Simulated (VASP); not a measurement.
Crystal: CaPb.

```
Pb Ca
1.0
     3.56664    0.00000    0.00000
     0.00000    3.56664    0.00000
     0.00000    0.00000    4.62751
Pb Ca
1 1
Cartesian
  1.7833 1.7833 2.3138
  0.0000 0.0000 0.0000
```

The cell comes from a database or a generator and needn't be the stable form of this composition.

* Program: VASP 6.6.1
* Task: relaxation of cell and atoms
* Functional: r2SCAN
* Dispersion: D3(BJ)
* Potentials or basis: VASP PAW PBE potentials, release 64 (Pb_d, Ca_sv)
* Cutoff: 600 eV
* k mesh: 8 × 8 × 6
* Occupations: methfessel-paxton, width 0.1 eV
* Spin: no spin polarisation

At the start: pressure -1.0 GPa; volume 29.43 Å³/atom.

Q: How do energy, volume and symmetry change on relaxing?

A: Over 3 steps the energy falls by 2.7 meV/atom and the volume is 28.67 Å³/atom (-2.6 %); space group P4/mmm (No. 123, to 0.05 Å).

The path:
```csv
step,energy change (eV),largest force (eV/Å),pressure (GPa),volume (Å³)
1,0.0000,0.0000,-1.05,58.87
2,-0.0054,0.0000,0.09,57.24
3,-0.0054,0.0000,0.01,57.34
```

Final structure:
```xyz
2
Lattice="3.5403 0.0000 0.0000 0.0000 3.5403 0.0000 0.0000 0.0000 4.5749" Properties=species:S:1:pos:R:3 pbc="T T T"
Pb    1.7702    1.7702    2.2875
Ca    0.0000    0.0000    0.0000
```

Caveat: the PAW data sets were made with another functional, which shifts forces and pressure a little; pairwise dispersion overbinds metals, which lowers pressure and volume.

Run time: the r2SCAN+D3(BJ) cell relaxation behind this (2 atoms in its input) needed 5.7 min of wall time on one MPI rank of Intel Xeon 6975P-C (Granite Rapids). Launch command: `mpirun -np 1 vasp_std > vasp.out`. The host was shared with other jobs, which can slow a run.
